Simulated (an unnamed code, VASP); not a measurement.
# Cross-check of NbRu between VASP and the unnamed code

One calculation is typed for both programs; each brings its own data sets. How far apart do they land? The cell is taken from a series of runs on this material, whose earlier steps may have relaxed, scaled, displaced or heated it; both programs get it as it stands.

Main program and level: unnamed code; plane waves, with VASP 6.6.1 beside it; PBEsol.

**1. Set-up**

It takes space group Cmmm (No. 65, orthorhombic). Conventional cell: a = 6.204 Å, b = 13.162 Å, c = 3.040 Å, α = 90.00°, β = 90.00°, γ = 90.00°. Nearest to Nb lie 8 Ru at 2.60 to 2.77 Å. Nearest to Nb lie 8 Ru at 2.76 to 2.79 Å and 3 Nb at 2.84 to 3.04 Å. Nearest to Ru lie 8 Nb at 2.60 to 2.79 Å. Nearest to Ru lie 8 Nb at 2.76 to 2.77 Å and 2 Ru at 3.04 Å. Farther neighbours are not listed.

Coordinates:

```cif
data_structure
_symmetry_space_group_name_H-M 'P 1'
_symmetry_Int_Tables_number 1
_cell_length_a 7.2754
_cell_length_b 7.2754
_cell_length_c 3.0399
_cell_angle_alpha 90.000
_cell_angle_beta 90.000
_cell_angle_gamma 129.522
_cell_volume 124.12
loop_
_atom_site_label
_atom_site_type_symbol
_atom_site_fract_x
_atom_site_fract_y
_atom_site_fract_z
_atom_site_occupancy
Nb1 Nb 0.00000 0.50000 0.00000 1
Nb2 Nb 0.50000 0.00000 0.00000 1
Nb3 Nb 0.27090 0.27090 0.00000 1
Nb4 Nb 0.72910 0.72910 0.00000 1
Ru5 Ru 0.64076 0.35924 0.50000 1
Ru6 Ru 0.11989 0.88011 0.50000 1
Ru7 Ru 0.88011 0.11989 0.50000 1
Ru8 Ru 0.35924 0.64076 0.50000 1
```

**2. The unnamed code: relaxation of cell and atoms, PBEsol, pair 1**

The unnamed code runs on its PAW soft_1 files.

The relaxed volume is the usual yardstick between codes: in a stiff, nearly cubic crystal its relative difference is about their pressure difference at one cell divided by the bulk modulus.

Contents of input.yaml:

```yaml
crystal:
  lattice:
    - [3.1022199786, -6.5808768544, 0.0]
    - [3.1022199786, 6.5808768544, 0.0]
    - [0.0, 0.0, 3.0398559781]
  atoms:
    - { symbol: Nb, position: [0.0, 0.5, 0.0] }
    - { symbol: Nb, position: [0.5, 0.0, 0.0] }
    - { symbol: Nb, position: [0.2709015533, 0.2709015533, 0.0] }
    - { symbol: Nb, position: [0.7290984467, 0.7290984467, 0.0] }
    - { symbol: Ru, position: [0.640756683, 0.359243317, 0.5] }
    - { symbol: Ru, position: [0.1198924763, 0.8801075237, 0.5] }
    - { symbol: Ru, position: [0.8801075237, 0.1198924763, 0.5] }
    - { symbol: Ru, position: [0.359243317, 0.640756683, 0.5] }
kpoints:
  mp_grid: { grid: [6, 6, 12] }
hamiltonian:
  xc: pbesol
  pseudopotentials: { kind: paw, paw: { folder: soft_1 }, xc_functional: pbe }
scf:
  occupations: { method: methfessel_paxton, width: 0.2 }
output:
  forces: true
  stress: true
  eigenvalues: true
relax:
  adjacent_minimum: "off"
  f_tol: 0.001
  max_steps: 60
  cell: { stress_tol: 0.01 }
```

The run is started by

```console
$ dft run input.yaml --threads 4 --pin off --max-ram 10240MiB --backend cpu --events-out ev --progress --plain --runs-dir out
```

Numbers of over 12 decimals in the logs are rounded to 6 here.

Output:

```text
Engine: dft, x86_64-unknown-linux-gnu
Pseudopotentials: kind: paw
Pseudopotential: Nb, paw, valence charge 13, recommended cutoff 420 eV (normal), soft_1/Nb.paw
Pseudopotential: Ru, paw, valence charge 16, recommended cutoff 420 eV (normal), soft_1/Ru.paw
Functional definition: PBEsol
  exchange = pbesol_x
  correlation = pbesol_c
Crystal: 8 atoms, lattice volume = 124.119 Å³
Basis set: ecut = 420 eV, 2409 PW (Γ), exchange–correlation on 100×100×48 points (8 copies of the dense FFT grid, shifted against one another)
Bands: 70, of which v1, the nominal top of the filled ones, is band 58 counted from 1 (57 counted from 0)
Symmetry: 8 space group operations
Space group: Cmmm (ITA 65), of the structure as read, at distance tolerance 5.0e-5 Å
k-points: 91 of 432
Non-local potential: Nb, projectors of the file, l = 0: 3, l = 1: 2, l = 2: 2, l = 3: 1
Non-local potential: Ru, projectors of the file, l = 0: 3, l = 1: 2, l = 2: 2, l = 3: 1
PAW form: soft (Blöchl's): semilocal exchange-correlation on the pseudo side does not see the compensation charge
PAW frozen core: Nb, regenerated for the run's functional, and the local potential with it (the file was generated under x = pbe(κ = 0.804, μ = 0.219515), c = pbe(β = 0.066725))
PAW frozen core: Ru, regenerated for the run's functional, and the local potential with it (the file was generated under x = pbe(κ = 0.804, μ = 0.219515), c = pbe(β = 0.066725))
PAW one-centre angular grid: Nb, 590 points (default); XC on 64 Gauss nodes
PAW one-centre angular grid: Ru, 590 points (default); XC on 64 Gauss nodes
Initial density: superposition of atomic densities (chi_scale 0.1, normalization cell, long waves kept (reshape's long-wave potential 0.01 eV rms))
Initial wavefunctions: pseudopotential atomic-orbital guess
Functional: x = pbesol(κ = 0.804, μ = 0.123457), c = pbesol(β = 0.046)
SCF iter   1: F=—  HF=-41258.757538 eV  |F-HF|=—  |Δ(HF+E_count)|=         —  Δρ=1.78e-1  dr2=5.44e1  ethr=3.10e-3  ⟨swp⟩=5.0  Hψ=19796  notcnv=0
preconditioner: auto → Kerker (q_TF=auto, 2.698 Å⁻¹)  [metal: Δε(μ)=0.005 eV  Ē_g=4.671 eV  σ=0.200 eV  W_gap=0.02  n_scr=36 (ndim 8)  ℏωp=24.0 eV  f_vac=0.000  D(μ)=5.91/eV (n_scr^D=58)]
SCF iter   2: F=—  HF=-41251.280337 eV  |F-HF|=—  |Δ(HF+E_count)|=    7.48e0  S|Δr|=    0.00e0  Δρ=7.79e-2  dr2=9.93e0  ethr=3.10e-3  ⟨swp⟩=2.1  Hψ=12876  notcnv=0  defer=183
SCF iter   3: F=—  HF=-41249.634078 eV  |F-HF|=—  |Δ(HF+E_count)|=    1.65e0  S|Δr|=    0.00e0  Δρ=1.34e-2  dr2=1.82e-1  ethr=3.10e-3  ⟨swp⟩=2.3  Hψ=9521  notcnv=0  defer=183
SCF iter   4: F=—  HF=-41249.625019 eV  |F-HF|=—  |Δ(HF+E_count)|=   9.06e-3  S|Δr|=    0.00e0  Δρ=5.43e-3  dr2=5.41e-2  ethr=1.57e-4  ⟨swp⟩=2.2  Hψ=11619  notcnv=0  defer=137
SCF iter   5: F=—  HF=-41249.618972 eV  |F-HF|=—  |Δ(HF+E_count)|=   6.05e-3  S|Δr|=    0.00e0  Δρ=1.37e-3  dr2=3.92e-3  ethr=4.66e-5  ⟨swp⟩=1.5  Hψ=6323  notcnv=0  defer=137
SCF iter   6: F=—  HF=-41249.618552 eV  |F-HF|=—  |Δ(HF+E_count)|=   4.20e-4  S|Δr|=    0.00e0  Δρ=1.69e-4  dr2=8.04e-5  ethr=3.38e-6  ⟨swp⟩=2.0  Hψ=7510  notcnv=0  defer=137
SCF iter   7: F=—  HF=-41249.618547 eV  |F-HF|=—  |Δ(HF+E_count)|=   4.48e-6  S|Δr|=    0.00e0  Δρ=3.62e-5  dr2=3.89e-6  ethr=6.93e-8  ⟨swp⟩=2.0  Hψ=8528  notcnv=0  defer=137
SCF iter   8: F=—  HF=-41249.618546 eV  |F-HF|=—  |Δ(HF+E_count)|=   6.72e-7  S|Δr|=    0.00e0  Δρ=1.09e-5  dr2=3.33e-7  ethr=3.35e-9  ⟨swp⟩=2.0  Hψ=8514  notcnv=0  defer=137
SCF iter   9: F=-41249.618546 eV  HF=-41249.618546 eV  |F-HF|=1.52e-8  |Δ(HF+E_count)|=   2.33e-8  S|Δr|=    0.00e0  Δρ=3.19e-6  dr2=1.79e-8  ethr=8.62e-11  ⟨swp⟩=9.4  Hψ=21286  notcnv=0
SCF 1 converged in 9 iterations: F = -41249.618546 eV  dr2 = 1.79e-8
  greatest PAW one-centre occupation: 1.000 electrons in one spin orbital (limit 2), on the Ru atom at site 7 (counted from 0), in its partial waves of l = 0
relax step   1: F+E_penalty+E_count = -41249.61854634 eV  Δ(F+E_penalty+E_count) = +0.000e0 eV  max|allowed force component| = 1.257e-3 eV/Å  Δτ_max = 0.0000 Å  P = +0.004 GPa  Ω = 124.119 Å³  (9 SCF iters, dr2 threshold 1.00e-7 eV, accepted)
[...]
relax step   3: F+E_penalty+E_count = -41249.61854629 eV  Δ(F+E_penalty+E_count) = +5.522e-8 eV  max|allowed force component| = 3.506e-4 eV/Å  Δτ_max = 0.0001 Å  P = -0.000 GPa  Ω = 124.121 Å³  energy of the carried Pulay correction = -1.388e-6 eV  (6 SCF iters, accepted)
[...]
relax step   4: F+E_penalty+E_count = -41249.61854446 eV  Δ(F+E_penalty+E_count) = +1.825e-6 eV  max|allowed force component| = 3.494e-4 eV/Å  Δτ_max = 0.0000 Å  P = -0.000 GPa  Ω = 124.121 Å³  stress off target by 3.88e-3 GPa  SCF on the basis re-selected at this cell (its energy is not comparable with the rows above)  (4 SCF iters)
basis re-selected at this cell: Δ(F+E_penalty+E_count) = +1.825e-6 eV, ΔP = +0.000 GPa vs the last step (what re-selecting the basis moved, of the pressure what is left beyond the Pulay correction that the steps carried, after the strain that the cell walked since its last selection, with what the two solves' SCF thresholds leave and, on support functions, any second-order correction that the steps lacked; it is no m [...]
SCF converged after 4 iterations
Stability not checked: this state was not tested for a lower state beside it, because cold or Methfessel-Paxton smearing, or corrected tetrahedra, fill the levels in a way that the test cannot read (fill_not_monotonic; see scf.lower_state_search)
Free energy (F): -41249.618544 eV
Harris-Foulkes:  -41249.618544 eV  (|F-HF|=0.00e0)
Internal energy: -41249.624542 eV  (E = F + TS)
E sigma→0 (E₀):  -41249.620044 eV
Entropy (-TS):   0.005997 eV (0.750 meV/atom)
Fermi energy:    20.974348 eV
Step filling:    the computed levels leave a gap of 0.0074 eV = 0.0 smearing widths at the electron count; against every level under it full and every level over it empty, smearing changes F+E_penalty+E_count by +3.863 meV and its σ→0 estimate by +2.363 meV
--- Per-component energies (eV) ---
  E_band       = -531.038308
  E_kinetic    = 3338.245360
  E_local      = -8072.796081  (includes V_loc(G=0)·N_el)
  E_nonlocal   = 2044.319256
  E_hartree    = 2723.089480
  E_xc         = -1338.076207
  E_vxc        = -1662.496138  (∫ρ·V_xc dr)
  E_paw        = -25866.822576  (= ΣΔE_a)
  E_vpaw       = -1624.492368  (= ΣTr[D̂ρ^β])
  E_aug_tail   = 0.002689  (compensation charges beyond the density's cutoff)
  E_ewald      = -14079.354487
  E_core_change = 1.768025  (= ΣΔE_core)
  E_smearing   = 0.005997  (= −TS)
  E_closure    = -0.000000  (closes the sum)
  Σ components = -41249.618544   (vs F -41249.618544, Δ=0.00e0)
--- Forces (eV/Å), atoms counted from 1 ---
  atom   1  Nb     0.00000000     0.00000000     0.00000000
  atom   2  Nb     0.00000000     0.00000000     0.00000000
  atom   3  Nb     0.00007870    -0.00000000     0.00000000
  atom   4  Nb    -0.00007870     0.00000000     0.00000000
  atom   5  Ru     0.00000000    -0.00034937     0.00000000
  atom   6  Ru     0.00000000     0.00015955     0.00000000
  atom   7  Ru     0.00000000    -0.00015955    -0.00000000
  atom   8  Ru     0.00000000     0.00034937    -0.00000000
  max |Σ_I F_I| component: 1.36e-20 eV/Å
--- Stress (GPa, compression-positive) ---
       -0.001836       0.000000       0.000000
        0.000000      -0.002329      -0.000000
        0.000000      -0.000000       0.003877
  P = ⅓ Tr σ = -0.0001 GPa (-0.001 kbar)
--- Band table (eV; the first three rows and the last of 91) ---
  k-point 0: bands = [... 54 lower, 19.4623, 20.0975, 20.1569, 20.5433, 20.7835, 20.9528, 20.9607, 21.3521, ... 8 higher]
  k-point 1: bands = [... 54 lower, 19.6000, 19.6732, 20.0449, 20.5100, 20.8733, 21.0723, 21.1110, 21.2800, ... 8 higher]
  k-point 2: bands = [... 54 lower, 19.5009, 19.6841, 20.3495, 20.4762, 21.2478, 21.3231, 21.3290, 21.3690, ... 8 higher]
  k-point 90: bands = [... 54 lower, 20.3361, 20.7954, 20.8490, 21.1200, 21.1915, 21.3164, 21.5854, 22.0665, ... 8 higher]
--- Relaxed structure (3 steps of the walk, 2 accepted, 1 SCFs on fresh bases) ---
  F+E_penalty+E_count = -41249.61854446 eV   max|allowed force component| = 3.494e-4 eV/Å   (the final SCF, on the basis selected at the relaxed cell)
  cell:  # Å, volume = 124.1214 Å³
    - [3.102159, -6.580472, 0.0]
    - [3.102159, 6.580472, 0.0]
    - [0.0, 0.0, 3.040154]
  atoms:
    - { symbol: Nb, position: [2.7755575615628914e-17, 0.5, 0.0] }
    - { symbol: Nb, position: [0.5, 2.7755575615628914e-17, 0.0] }
    - { symbol: Nb, position: [0.270909, 0.270909, 0.0] }
    - { symbol: Nb, position: [0.729091, 0.729091, 0.0] }
    - { symbol: Ru, position: [0.640762, 0.359238, 0.5] }
    - { symbol: Ru, position: [0.119883, 0.880117, 0.5] }
    - { symbol: Ru, position: [0.880117, 0.119883, 0.5] }
    - { symbol: Ru, position: [0.359238, 0.640762, 0.5] }
```

It took 24 s on 4 threads of AMD EPYC 9R14 (Zen 4), shared host; peak memory 0.98 GiB.

The column dr2 measures how far the density is from self-consistency, as an energy; F and HF (Harris–Foulkes) agree once it is small.

(Continued in part 2 of 2.)

[Lines on the potential files, build, host, timing and source positions are cut from VASP's logs without a mark.]

[Logs are printed without paths, hosts, clocks, repeated set-up lines and the standing remarks that a program may print on its own settings, such as how far it seeks lower states.]

[Hosts, paths, dates, database ids (printed as entryN), source tags and the programs' standing remarks are cut or masked in the printed files.]

[VASP runs that did not converge can be left out without a line of their own.]
